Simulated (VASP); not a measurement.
Here is a VASP 6.6.1 calculation.

File INCAR:

```
PREC     = Accurate       # precision mode
ENCUT    = 500            # plane-wave cutoff, eV
EDIFF    = 1E-6           # SCF threshold, eV
ISMEAR   = 0              # smearing method
SIGMA    = 0.05           # smearing width, eV
LREAL    = F              # projectors in reciprocal space
LASPH    = T              # aspherical terms in the spheres
NELM     = 120            # most SCF steps
ALGO     = Normal         # electronic algorithm
ISIF     = 2              # what is computed and relaxed
LWAVE    = F              # write WAVECAR
LCHARG   = F              # write CHGCAR
GGA      = RP             # functional
NBANDS   = 26             # bands
GGA_COMPAT= F
```

KPOINTS

```
Automatic mesh
0
Gamma
  10 10 10
```

The input POSCAR:

```
In2Au
1.0
    0.0000000000      3.2509992982      3.2509992982
    3.2509992982      0.0000000000      3.2509992982
    3.2509992982      3.2509992982      0.0000000000
In Au
2 1
Direct
    0.2500000000      0.2500000000      0.2500000000
    0.7500000000      0.7500000000      0.7500000000
    0.0000000000      0.0000000000      0.0000000000
```

Potentials or basis: VASP PAW PBE potentials, release 64 (In_d, Au).

Launch:

```sh
$ cat potpaw_PBE.64/In_d/POTCAR potpaw_PBE.64/Au/POTCAR > POTCAR
$ mpirun -np 1 vasp_std > vasp.out
```

(1) Predict the pressure.

(2) What does it give for the band gap on the k mesh?

Results:

(1) 7.9 GPa.

(2) zero (an odd number of electrons rules out a gap without spin polarisation).

Caveat: the cell stands under pressure; the PAW data sets were made with another functional, which shifts forces and pressure a little; spin-orbit coupling is left out, which moves the levels of the heavy elements.

Cost: the RPBE single point behind this (3 atoms in its input) needed 2.1 min (wall time) on one MPI rank of Intel Xeon 8481C. The host was shared with other jobs, which can slow a run.
